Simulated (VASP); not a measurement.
# ScBC (P6_3/mmc) in VASP: a series of runs, part 2 of 2

VASP 6.6.1. The steps go on from the part before.

## Step 5: Relaxation of cell and atoms, r2SCAN, target pressure 10 GPa, at which the enthalpy is minimised

This run uses another cell than the first one, of 8.98 Å³/atom.

POSCAR reads:

```
ScBC
1.0
    2.9161490700      0.0000000000      0.0000000000
   -1.4580745400      2.5254591800      0.0000000000
    0.0000000000      0.0000000000      7.3161141400
Sc B C
2 2 2
Direct
    0.0000000000      0.0000000000      0.0000000000
    0.0000000000      0.0000000000      0.5000000000
    0.6666666667      0.3333333333      0.2500000000
    0.3333333333      0.6666666667      0.7500000000
    0.6666666667      0.3333333333      0.7500000000
    0.3333333333      0.6666666667      0.2500000000
```

INCAR.step1 reads:

```
SYSTEM = ScBC
ALGO     = Normal         ! electronic algorithm
EDIFF    = 1E-4           ! SCF threshold, eV
ENCUT    = 600            ! plane-wave cutoff, eV
GGA      = PE             ! functional
ISMEAR   = -1             ! smearing method
LASPH    = .True.         ! aspherical terms in the spheres
LCHARG   = .False.        ! write CHGCAR
LREAL    = .False.        ! projectors in reciprocal space
LWAVE    = .True.         ! write WAVECAR
NELM     = 60             ! most SCF steps
PREC     = Accurate       ! precision mode
SIGMA    = 0.15           ! smearing width, eV
```

INCAR.step2 reads:

```
SYSTEM = ScBC
ALGO     = Normal         ! electronic algorithm
EDIFF    = 1E-6           ! SCF threshold, eV
EDIFFG   = -0.01          ! ionic threshold
ENCUT    = 600            ! plane-wave cutoff, eV
IBRION   = 2              ! ionic algorithm
ISIF     = 3              ! what is computed and relaxed
ISMEAR   = -1             ! smearing method
ISTART   = 1            
LASPH    = .True.         ! aspherical terms in the spheres
LCHARG   = .False.        ! write CHGCAR
LMIXTAU  = .True.       
LREAL    = .False.        ! projectors in reciprocal space
LWAVE    = .False.        ! write WAVECAR
METAGGA  = R2SCAN         ! meta-GGA
NELM     = 60             ! most SCF steps
NSW      = 80             ! ionic steps
PREC     = Accurate       ! precision mode
PSTRESS  = 100.0        
SIGMA    = 0.15           ! smearing width, eV
```

KPOINTS reads:

```
k-points
0
Gamma
  9 9 3
  0 0 0
```

Launch:

```sh
$ cat potpaw_PBE.64/Sc_sv/POTCAR potpaw_PBE.64/B/POTCAR potpaw_PBE.64/C/POTCAR > POTCAR
$ cp INCAR.step1 INCAR
$ mpirun -np 1 vasp_std > vasp.out
$ cp INCAR.step2 INCAR
$ mpirun -np 1 vasp_std > vasp.out
```

Run time: 19 min. Hardware: 1 thread of Oxide Virtual Turin-like, shared host; peak memory 0.19 GiB.

The run converged. Its results:

```
Free energy                                                : -61.1881 eV
Relaxed volume                                             : 8.63 Å³/atom
Relaxed cell                                               : a = 2.882 Å, b = 2.882 Å, c = 7.197 Å, α = 90.00°, β = 90.00°, γ = 120.00°
Space group after relaxing (to 0.1 Å)                      : P6_3/mmc (No. 194)
Energy change on relaxing (the run minimises the enthalpy) : +11.1 meV/atom
Ionic steps                                                : 6
Pressure after relaxing                                    : 10.2 GPa
Band gap on the k mesh                                     : zero (bands 18 and 19 overlap by 1.12 eV)
```

Step by step:
```csv
step,energy change (eV),largest force (eV/Å),pressure (GPa),volume (Å³)
1,0.0000,0.0000,0.11,53.88
2,0.2805,0.0000,22.62,49.67
3,0.0614,0.0000,9.83,51.85
4,0.0639,0.0000,10.08,51.81
5,0.0654,0.0000,10.13,51.77
6,0.0666,0.0000,10.16,51.75
```

Final structure:
```
Sc B C
1.0
     2.88152    0.00000    0.00000
    -1.44076    2.49547    0.00000
     0.00000    0.00000    7.19699
Sc B C
2 2 2
Direct
  0.00000 0.00000 0.00000
  0.00000 0.00000 0.50000
  0.66667 0.33333 0.25000
  0.33333 0.66667 0.75000
  0.66667 0.33333 0.75000
  0.33333 0.66667 0.25000
```

Levels at points of the mesh, in eV from the Fermi level:
| k point | band 16 | band 17 | band 18 | band 19 | band 20 | band 21 |
| --- | --- | --- | --- | --- | --- | --- |
| (0.00, 0.00, 0.00) | -3.32 | -2.45 | 0.54 | 1.35 | 1.35 | 1.61 |

Caveat: the cell is relaxed towards a set pressure, so the run minimises the enthalpy, not the energy; the PAW data sets were made with another functional, which shifts forces and pressure a little.

## Step 6: Relaxation of cell and atoms, r2SCAN, target pressure 20 GPa, at which the enthalpy is minimised

This run uses another cell than the first one, of 8.98 Å³/atom.

POSCAR is that of step 5.

INCAR.step1 reads:

```
PREC = Accurate ; ENCUT = 600
ISMEAR = -1 ; SIGMA = 0.15
LREAL = False ; LASPH = True
NELM = 100 ; GGA = PE
ALGO = Normal ; EDIFF = 1E-4
LWAVE = True ; LCHARG = False
```

INCAR.step2 reads:

```
PREC = Accurate ; ENCUT = 600
EDIFF = 1E-6 ; ISMEAR = -1
SIGMA = 0.15 ; LREAL = False
LASPH = True ; NELM = 100
ALGO = Normal ; ISIF = 3
LWAVE = False ; LCHARG = False
METAGGA = R2SCAN ; LMIXTAU = True
IBRION = 2 ; NSW = 80
EDIFFG = -0.01 ; PSTRESS = 200.0
ISTART = 1
```

KPOINTS reads:

```
regular mesh
0
Gamma
  9 9 3
```

Potentials or basis: VASP PAW PBE potentials, release 64 (Sc_sv, B, C).

Launch:

```sh
$ cat potpaw_PBE.64/Sc_sv/POTCAR potpaw_PBE.64/B/POTCAR potpaw_PBE.64/C/POTCAR > POTCAR
$ cp INCAR.step1 INCAR
$ mpirun -np 1 vasp_std > vasp.out
$ cp INCAR.step2 INCAR
$ mpirun -np 1 vasp_std > vasp.out
```

It took 15 min on 1 thread of Oxide Virtual Turin-like, shared host; peak memory 0.2 GiB.

The run converged. Its results:

```
Free energy                                                : -61.0230 eV
Relaxed volume                                             : 8.33 Å³/atom
Relaxed cell                                               : a = 2.854 Å, b = 2.854 Å, c = 7.084 Å, α = 90.00°, β = 90.00°, γ = 120.00°
Space group after relaxing (to 0.1 Å)                      : P6_3/mmc (No. 194)
Energy change on relaxing (the run minimises the enthalpy) : +38.6 meV/atom
Ionic steps                                                : 6
Pressure after relaxing                                    : 20.0 GPa
Band gap on the k mesh                                     : zero (bands 18 and 19 overlap by 1.13 eV)
```

Step by step:
```
step  energy change (eV)  largest force (eV/Å)  pressure (GPa)  volume (Å³)
   1              0.0000                0.0000            0.11        53.88
   2              1.2160                0.0000           53.80        45.65
   3              0.2148                0.0000           19.45        50.16
   4              0.2239                0.0000           19.92        50.09
   5              0.2285                0.0000           20.00        50.01
   6              0.2317                0.0000           20.05        49.98
```

Final structure:
```cif
data_structure
_symmetry_space_group_name_H-M 'P 1'
_symmetry_Int_Tables_number 1
_cell_length_a 2.8544
_cell_length_b 2.8544
_cell_length_c 7.0839
_cell_angle_alpha 90.000
_cell_angle_beta 90.000
_cell_angle_gamma 120.000
_cell_volume 49.98
loop_
_atom_site_label
_atom_site_type_symbol
_atom_site_fract_x
_atom_site_fract_y
_atom_site_fract_z
_atom_site_occupancy
Sc1 Sc 0.00000 0.00000 0.00000 1
Sc2 Sc 0.00000 0.00000 0.50000 1
B1 B 0.66667 0.33333 0.25000 1
B2 B 0.33333 0.66667 0.75000 1
C1 C 0.66667 0.33333 0.75000 1
C2 C 0.33333 0.66667 0.25000 1
```

Levels at points of the mesh, in eV from the Fermi level:
```
           k point  band 16  band 17  band 18  band 19  band 20  band 21
(0.00, 0.00, 0.00)    -3.39    -2.47     0.63     1.30     1.30     1.63
```

Caveat: the cell is relaxed towards a set pressure, so the run minimises the enthalpy, not the energy; the PAW data sets were made with another functional, which shifts forces and pressure a little.

## Step 7: The runs side by side

| task | cell | cutoff (eV) | gap on the mesh (eV) | pressure (GPa) |
| --- | --- | --- | --- | --- |
| single point | a = 2.879, b = 2.879, c = 7.170 Å, angles 90.0, 90.0, 120.0°, 6 atoms | 520 | none | 11.6 |
| single point | a = 2.910, b = 2.910, c = 7.309 Å, angles 90.0, 90.0, 120.0°, 6 atoms | 520 | none | 1.4 |
| relaxation of cell and atoms | relaxed from a = 2.916, b = 2.916, c = 7.316 Å, angles 90.0, 90.0, 120.0°, 6 atoms | 600 | none | 0.0 |
| relaxation of cell and atoms | relaxed to 10 GPa from a = 2.916, b = 2.916, c = 7.316 Å, angles 90.0, 90.0, 120.0°, 6 atoms | 600 | none | 10.2 |
| relaxation of cell and atoms | relaxed to 20 GPa from a = 2.916, b = 2.916, c = 7.316 Å, angles 90.0, 90.0, 120.0°, 6 atoms | 600 | none | 20.0 |

Alike in all rows: level r2SCAN; potentials or basis VASP PAW PBE potentials, release 64 (Sc_sv, B, C); no spin polarisation; k mesh 9 × 9 × 3; smearing fermi-dirac 0.15 eV.

Caveats: the PAW data sets were made with another functional, which shifts forces and pressure a little; the cell is relaxed towards a set pressure, so the run minimises the enthalpy, not the energy (at least some runs); the cell stands under pressure (at least some runs).

Absolute energies hang on the potentials; compare differences alone.
